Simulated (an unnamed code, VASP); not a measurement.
# Cross-check of HfO2 between VASP and the unnamed code, part 2 of 2

One calculation is typed for both programs; each brings its own data sets. How far apart do they land? The cell is taken from a series of runs on this material, whose earlier steps may have relaxed, scaled, displaced or heated it; both programs get it as it stands.

VASP 6.6.1 and the unnamed code.

So far. Step 2 (unnamed code: single point, PBEsol, pair 1): The run ends at a pressure of 0.17 GPa, with forces up to 2.8e-4 eV/Å.

**6. VASP: single point, PBEsol, pair 2**

Level of this step: PBEsol; plane waves and PAW (Hf_pv, O) (VASP).

A single point takes one fixed geometry, so differences don't come from the geometry; what else differs is listed under the comparison.

INCAR

```
SYSTEM = HfO2
PREC = Accurate
ENCUT = 600
EDIFF = 1E-06
NELM = 120
ISMEAR = 0
SIGMA = 0.02
LREAL = .FALSE.
ALGO = Normal
GGA = PS
NBANDS = 56
LASPH = .TRUE.
LORBIT = 11
LWAVE = .FALSE.
LCHARG = .FALSE.
ISIF = 2
GGA_COMPAT = .FALSE.
EFERMI = MIDGAP
KPAR = 2
```

POSCAR

```
HfO2
1.0
    0.0000000000      0.0000000000     -5.0437592588
    5.0437592588      0.0000000000      0.0000000000
    2.5218796294     -5.0437592588     -2.5218796294
Hf O
4 8
Direct
    0.5000000000      0.5000000000      0.0000000000
    0.0000000000      0.0000000000      0.0000000000
    0.2500000000      0.7500000000      0.5000000000
    0.7500000000      0.2500000000      0.5000000000
    0.6250000000      0.6091388147      0.2500000000
    0.1250000000      0.1408611853      0.2500000000
    0.3908611853      0.8750000000      0.7500000000
    0.8591388147      0.3750000000      0.7500000000
    0.3591388147      0.3750000000      0.7500000000
    0.8908611853      0.8750000000      0.7500000000
    0.1250000000      0.6408611853      0.2500000000
    0.6250000000      0.1091388147      0.2500000000
```

KPOINTS

```
Automatic mesh
0
Gamma
6 6 6
0 0 0
```

PAW data sets: Hf_pv and O (PBE family, release 64).

The run is started by

```
$ mpirun -np 2 vasp_std
```

Numbers of over 12 decimals in the logs are rounded to 6 here.

Output:

```text
[banner, memory and clock lines left out]
running    2 mpi-ranks, on    1 nodes
[...]
[... a notice as in an earlier step ...]

 LDA part: xc-table for (Slater+PW92), standard interpolation
 POSCAR, INCAR and KPOINTS ok, starting setup
[...]
entering main loop
       N       E                     dE             d eps       ncg     rms          rms(c)
DAV:   1     0.594396704900E+03    0.59440E+03   -0.54431E+04  3368   0.177E+03
DAV:   2    -0.109099588234E+03   -0.70350E+03   -0.67978E+03  4208   0.430E+02
DAV:   3    -0.146882454603E+03   -0.37783E+02   -0.37587E+02  3896   0.879E+01
DAV:   4    -0.147388008109E+03   -0.50555E+00   -0.50475E+00  4104   0.111E+01
[...]
DAV:  12    -0.126550796018E+03   -0.19951E-04   -0.67838E-05  4160   0.352E-02    0.204E-01
DAV:  13    -0.126550798837E+03   -0.28186E-05   -0.59808E-06  4080   0.105E-02    0.221E-02
DAV:  14    -0.126550799269E+03   -0.43216E-06   -0.17118E-07  2384   0.216E-03
   1 F= -.12655080E+03 E0= -.12655080E+03  d E =0.000000E+00
```

OUTCAR, selected parts (step 6):

```text
  Total       -2.6073683     -2.5608322     -2.6073683     -0.0000000     -0.0000000      0.0000000
  in kB      -32.5574146    -31.9763328    -32.5574146     -0.0000000     -0.0000000      0.0000000
  external PRESSURE =     -32.3637207 kB  Pullay stress =       0.0000000 kB

 POSITION                                       TOTAL-FORCE (eV/Angst)
 -----------------------------------------------------------------------------------
      2.52188      0.00000     -2.52188         0.000000      0.000000      0.000000
      0.00000      0.00000      0.00000         0.000000      0.000000      0.000000
      5.04376     -2.52188     -2.52188         0.000000      0.000000      0.000000
      2.52188     -2.52188     -5.04376         0.000000      0.000000      0.000000
      3.70282     -1.26094     -3.78282         0.003238      0.000000      0.000000
      1.34094     -1.26094     -1.26094        -0.003238      0.000000      0.000000
      6.30470     -3.78282     -3.86282         0.000000     -0.000000      0.003238
      3.78282     -3.78282     -6.22470         0.000000      0.000000     -0.003238
      3.78282     -3.78282     -3.70282         0.000000     -0.000000     -0.003238
      6.30470     -3.78282     -6.38470         0.000000      0.000000      0.003238
      3.86282     -1.26094     -1.26094        -0.003238      0.000000      0.000000
      1.18094     -1.26094     -3.78282         0.003238     -0.000000      0.000000
 -----------------------------------------------------------------------------------
    total drift:                                0.000000     -0.000000     -0.000000

  FREE ENERGIE OF THE ION-ELECTRON SYSTEM (eV)
  ---------------------------------------------------
  free  energy   TOTEN  =      -126.5507992688 eV

  energy  without entropy=     -126.5507992688  energy(sigma->0) =     -126.55079927

[... 2 parts as in an earlier step ...]

[... 1 further part left out ...]
[key lines of the parts left out:]
E-fermi :   6.1042
```

The run ends at a pressure of -3.24 GPa, with forces up to 0.0032 eV/Å.

**7. The unnamed code: single point, PBEsol, pair 2**

The same cell, functional, mesh and smearing now go to the unnamed code, which takes its cutoff from its data sets.

The cell is taken from a series of runs on this material, whose earlier steps may have relaxed, scaled, displaced or heated it; both programs get it as it stands.

input.yaml

```yaml
crystal:
  lattice:
    - [0.0, 0.0, -5.0437592588]
    - [5.0437592588, 0.0, 0.0]
    - [2.5218796294, -5.0437592588, -2.5218796294]
  atoms:
    - { symbol: Hf, position: [0.5, 0.5, 0.0] }
    - { symbol: Hf, position: [0.0, 0.0, 0.0] }
    - { symbol: Hf, position: [0.25, 0.75, 0.5] }
    - { symbol: Hf, position: [0.75, 0.25, 0.5] }
    - { symbol: O, position: [0.625, 0.6091388147, 0.25] }
    - { symbol: O, position: [0.125, 0.1408611853, 0.25] }
    - { symbol: O, position: [0.3908611853, 0.875, 0.75] }
    - { symbol: O, position: [0.8591388147, 0.375, 0.75] }
    - { symbol: O, position: [0.3591388147, 0.375, 0.75] }
    - { symbol: O, position: [0.8908611853, 0.875, 0.75] }
    - { symbol: O, position: [0.125, 0.6408611853, 0.25] }
    - { symbol: O, position: [0.625, 0.1091388147, 0.25] }
kpoints:
  mp_grid: { grid: [6, 6, 6] }
hamiltonian:
  xc: pbesol
scf:
  occupations: { method: gaussian, width: 0.02 }
output:
  forces: true
  stress: true
  eigenvalues: true
```

The run is started by

```
$ dft run input.yaml --threads 4 --pin off --max-ram 7168MiB --backend cpu --events-out ev --progress --plain --runs-dir out
```

Output:

```text
[...]
Crystal: 12 atoms, lattice volume = 128.311 Å³
Basis set: ecut = 420 eV, 2477 PW (Γ), exchange–correlation on 72×72×90 points (8 copies of the dense FFT grid, shifted against one another)
Bands: 92, of which v1, the nominal top of the filled ones, is band 76 counted from 1 (75 counted from 0)
Symmetry: 16 space group operations
[...]
k-points: 30 of 216
[...]
k-point 0: bands = [... 72 lower, 15.6040, 15.8717, 15.9558, 16.1704, 20.0513, 20.0794, 20.0808, 20.9833, ... 8 higher]
  k-point 1: bands = [... 72 lower, 15.5896, 15.6409, 15.9344, 16.0099, 20.1545, 20.2038, 20.3410, 20.6247, ... 8 higher]
  k-point 2: bands = [... 72 lower, 15.6033, 15.6033, 16.0556, 16.0981, 20.1461, 20.1688, 20.4219, 20.5221, ... 8 higher]
  k-point 29: bands = [... 72 lower, 14.6719, 14.6719, 15.2099, 15.2099, 20.5551, 20.5551, 20.7163, 20.7163, ... 8 higher]
[key lines of the parts left out:]
SCF converged after 7 iterations
Free energy (F): -66900.292803 eV
Fermi energy:    18.055575 eV
P = ⅓ Tr σ = 0.6709 GPa (6.709 kbar)
```

Elapsed: 6.4 s, on 4 threads of Arm Neoverse V1, shared host.

The run ends at a pressure of 0.67 GPa, with forces up to 0.013 eV/Å.

**8. Differences**

What differs besides the data sets and the points named for the pairs above, as far as they apply: the data sets hold 152 valence electrons in the unnamed code (on its default PAW (the set named soft_2) files) and 88 in VASP. Total energies have different zeros and are not compared.

The two programs side by side:

```
              quantity  unnamed  VASP  difference
        pressure (GPa)    0.67  -3.24       +3.91
gap on the k mesh (eV)   3.771  3.796      -0.025
```

The largest component of a force difference here is 9 meV/Å. A gap on the mesh is an upper bound, since the band edges may lie between its points; neither run holds spin-orbit coupling, which can move the band edges of a compound of Hf.

**9. VASP: single point, PBEsol, pair 3**

With cell and atoms fixed, the geometry can't cause a difference; cores, projectors, grids and the points listed under the comparison can.

INCAR is that of step 6.

POSCAR

```
HfO2
1.0
    0.0000000000      0.0000000000     -5.0437592588
    5.0437592588      0.0000000000      0.0000000000
    2.5218796294     -5.0437592588     -2.5218796294
Hf O
4 8
Direct
    0.5000000000      0.5000000000      0.0000000000
    0.0000000000      0.0000000000      0.0000000000
    0.2500000000      0.7500000000      0.5000000000
    0.7500000000      0.2500000000      0.5000000000
    0.6250000000      0.5813817405      0.2500000000
    0.1250000000      0.1686182595      0.2500000000
    0.4186182595      0.8750000000      0.7500000000
    0.8313817405      0.3750000000      0.7500000000
    0.3313817405      0.3750000000      0.7500000000
    0.9186182595      0.8750000000      0.7500000000
    0.1250000000      0.6686182595      0.2500000000
    0.6250000000      0.0813817405      0.2500000000
```

KPOINTS is that of step 6.

The run is started by

```
$ mpirun -np 2 vasp_std
```

Output:

```text
[... set-up lines as in an earlier step ...]
 entering main loop
       N       E                     dE             d eps       ncg     rms          rms(c)
DAV:   1     0.597652389230E+03    0.59765E+03   -0.54472E+04  3368   0.177E+03
DAV:   2    -0.109214885165E+03   -0.70687E+03   -0.68396E+03  4240   0.431E+02
DAV:   3    -0.146395351256E+03   -0.37180E+02   -0.37005E+02  3912   0.877E+01
DAV:   4    -0.146874856031E+03   -0.47950E+00   -0.47876E+00  4112   0.109E+01
[...]
DAV:  12    -0.126444839666E+03   -0.23555E-04   -0.51552E-05  4144   0.316E-02    0.187E-01
DAV:  13    -0.126444842557E+03   -0.28905E-05   -0.41249E-06  3904   0.946E-03    0.416E-03
DAV:  14    -0.126444842921E+03   -0.36428E-06   -0.18729E-07  2392   0.206E-03
   1 F= -.12644484E+03 E0= -.12644484E+03  d E =0.000000E+00
```

OUTCAR, selected parts (step 9):

```text
  Total        1.0667617      1.1725675      1.0667617      0.0000000      0.0000000      0.0000000
  in kB       13.3203287     14.6414941     13.3203287      0.0000000      0.0000000      0.0000000
  external PRESSURE =      13.7607172 kB  Pullay stress =       0.0000000 kB

 POSITION                                       TOTAL-FORCE (eV/Angst)
 -----------------------------------------------------------------------------------
      2.52188      0.00000     -2.52188         0.000000      0.000000     -0.000000
      0.00000      0.00000      0.00000         0.000000      0.000000     -0.000000
      5.04376     -2.52188     -2.52188         0.000000      0.000000     -0.000000
      2.52188     -2.52188     -5.04376         0.000000     -0.000000     -0.000000
      3.56282     -1.26094     -3.78282         0.249407     -0.000000     -0.000000
      1.48094     -1.26094     -1.26094        -0.249407     -0.000000     -0.000000
      6.30470     -3.78282     -4.00282         0.000000      0.000000      0.249407
      3.78282     -3.78282     -6.08470         0.000000     -0.000000     -0.249407
      3.78282     -3.78282     -3.56282         0.000000      0.000000     -0.249407
      6.30470     -3.78282     -6.52470         0.000000      0.000000      0.249407
      4.00282     -1.26094     -1.26094        -0.249407      0.000000      0.000000
      1.04094     -1.26094     -3.78282         0.249407      0.000000     -0.000000
 -----------------------------------------------------------------------------------
    total drift:                               -0.000000     -0.000000     -0.000000

  FREE ENERGIE OF THE ION-ELECTRON SYSTEM (eV)
  ---------------------------------------------------
  free  energy   TOTEN  =      -126.4448429210 eV

  energy  without entropy=     -126.4448429210  energy(sigma->0) =     -126.44484292

[... 2 parts as in an earlier step ...]

[... 1 further part left out ...]
[key lines of the parts left out:]
E-fermi :   6.0166
```

The run ends at a pressure of 1.38 GPa, with forces up to 0.25 eV/Å.

**10. The unnamed code: single point, PBEsol, pair 3**

The same cell, functional, mesh and smearing now go to the unnamed code, which takes its cutoff from its data sets.

The cell is taken from a series of runs on this material, whose earlier steps may have relaxed, scaled, displaced or heated it; both programs get it as it stands.

input.yaml

```yaml
crystal:
  lattice:
    - [0.0, 0.0, -5.0437592588]
    - [5.0437592588, 0.0, 0.0]
    - [2.5218796294, -5.0437592588, -2.5218796294]
  atoms:
    - { symbol: Hf, position: [0.5, 0.5, 0.0] }
    - { symbol: Hf, position: [0.0, 0.0, 0.0] }
    - { symbol: Hf, position: [0.25, 0.75, 0.5] }
    - { symbol: Hf, position: [0.75, 0.25, 0.5] }
    - { symbol: O, position: [0.625, 0.5813817405, 0.25] }
    - { symbol: O, position: [0.125, 0.1686182595, 0.25] }
    - { symbol: O, position: [0.4186182595, 0.875, 0.75] }
    - { symbol: O, position: [0.8313817405, 0.375, 0.75] }
    - { symbol: O, position: [0.3313817405, 0.375, 0.75] }
    - { symbol: O, position: [0.9186182595, 0.875, 0.75] }
    - { symbol: O, position: [0.125, 0.6686182595, 0.25] }
    - { symbol: O, position: [0.625, 0.0813817405, 0.25] }
kpoints:
  mp_grid: { grid: [6, 6, 6] }
hamiltonian:
  xc: pbesol
scf:
  occupations: { method: gaussian, width: 0.02 }
output:
  forces: true
  stress: true
  eigenvalues: true
```

The run is started by

```
$ dft run input.yaml --threads 4 --pin off --max-ram 7168MiB --backend cpu --events-out ev --progress --plain --runs-dir out
```

Output:

```text
[...]
Crystal: 12 atoms, lattice volume = 128.311 Å³
Basis set: ecut = 420 eV, 2477 PW (Γ), exchange–correlation on 72×72×90 points (8 copies of the dense FFT grid, shifted against one another)
Bands: 92, of which v1, the nominal top of the filled ones, is band 76 counted from 1 (75 counted from 0)
Symmetry: 16 space group operations
[...]
k-points: 30 of 216
[...]
k-point 0: bands = [... 72 lower, 15.4832, 15.5659, 15.6429, 15.8375, 20.3260, 20.3606, 20.7653, 20.8857, ... 8 higher]
  k-point 1: bands = [... 72 lower, 15.3469, 15.5240, 15.5240, 15.7180, 20.4212, 20.5473, 20.6158, 20.8855, ... 8 higher]
  k-point 2: bands = [... 72 lower, 15.4442, 15.5850, 15.5850, 15.7066, 20.2207, 20.3873, 20.6091, 20.8155, ... 8 higher]
  k-point 29: bands = [... 72 lower, 14.5846, 14.5846, 15.0945, 15.0945, 20.5253, 20.5253, 20.6955, 20.6955, ... 8 higher]
[key lines of the parts left out:]
SCF converged after 7 iterations
Free energy (F): -66900.168742 eV
Fermi energy:    17.967032 eV
P = ⅓ Tr σ = 5.1073 GPa (51.073 kbar)
```

Wall time 6.4 s (4 threads of Arm Neoverse V1, shared host).

The run ends at a pressure of 5.11 GPa, with forces up to 0.27 eV/Å.

**11. Side by side**

What differs besides the data sets and the points named for the pairs above, as far as they apply: the data sets hold 152 valence electrons in the unnamed code (on its default PAW (the set named soft_2) files) and 88 in VASP. Total energies have different zeros and are not compared.

Both answers:

```
              quantity  unnamed  VASP  difference
        pressure (GPa)    5.11   1.38       +3.73
gap on the k mesh (eV)   4.259  4.291      -0.032
```

Forces on 7 of the 12 atoms, those with the largest forces and the largest differences (eV/Å; atoms numbered as in POSCAR):

```
atom       unnamed x, y, z          VASP x, y, z
  O5   0.271, 0.000, 0.000   0.249, 0.000, 0.000
  O6  -0.271, 0.000, 0.000  -0.249, 0.000, 0.000
  O7   0.000, 0.000, 0.271   0.000, 0.000, 0.249
  O9  0.000, 0.000, -0.271  0.000, 0.000, -0.249
 O10   0.000, 0.000, 0.271   0.000, 0.000, 0.249
 O11  -0.271, 0.000, 0.000  -0.249, 0.000, 0.000
 O12   0.271, 0.000, 0.000   0.249, 0.000, 0.000
```

The forces differ by 10 meV/Å r.m.s., which is 8.7 % of the r.m.s. force of 0.118 eV/Å (both taken over all components). A gap on the mesh is an upper bound, since the band edges may lie between its points; neither run holds spin-orbit coupling, which can move the band edges of a compound of Hf.

**12. Results**

```
difference in pressure (single point, PBEsol, pair 1)  : 3.9 GPa
difference in pressure (single point, PBEsol, pair 2)  : 3.9 GPa
difference in pressure (single point, PBEsol, pair 3)  : 3.7 GPa
r.m.s. force difference (single point, PBEsol, pair 3) : 10 meV/Å
```

In words: The difference in pressure is 3.9 GPa (single point, PBEsol, pair 1), beyond the 1 GPa picked in this series as the mark of a large difference. The data sets hold unlike numbers of valence electrons (152 in the unnamed code and 88 in VASP), so part of the differences may come from the potentials. Single point, PBEsol, pair 1, VASP with the data sets Hf_sv and O: r.m.s. force difference goes from 2.2 to 1.1 meV/Å; the difference in pressure goes from 3.9 to 2.8 GPa; the difference in gap on the k mesh goes from -0.024 to -0.037 eV. What causes the difference of the single point, PBEsol, pair 2 pair stays open here. What causes the difference of the single point, PBEsol, pair 3 pair stays open here. 1 further pair of this series is not shown here. Such differences can come from data sets, numerical settings and the points named under the comparisons, not from the functional's error against experiment.

[Lines on the potential files, build, host, timing and source positions are cut from VASP's logs without a mark.]

[Logs are printed without paths, hosts, clocks, repeated set-up lines and the standing remarks that a program may print on its own settings, such as how far it seeks lower states.]

[Hosts, paths, dates, database ids (printed as entryN), source tags and the programs' standing remarks are cut or masked in the printed files.]

[VASP runs that did not converge can be left out without a line of their own.]
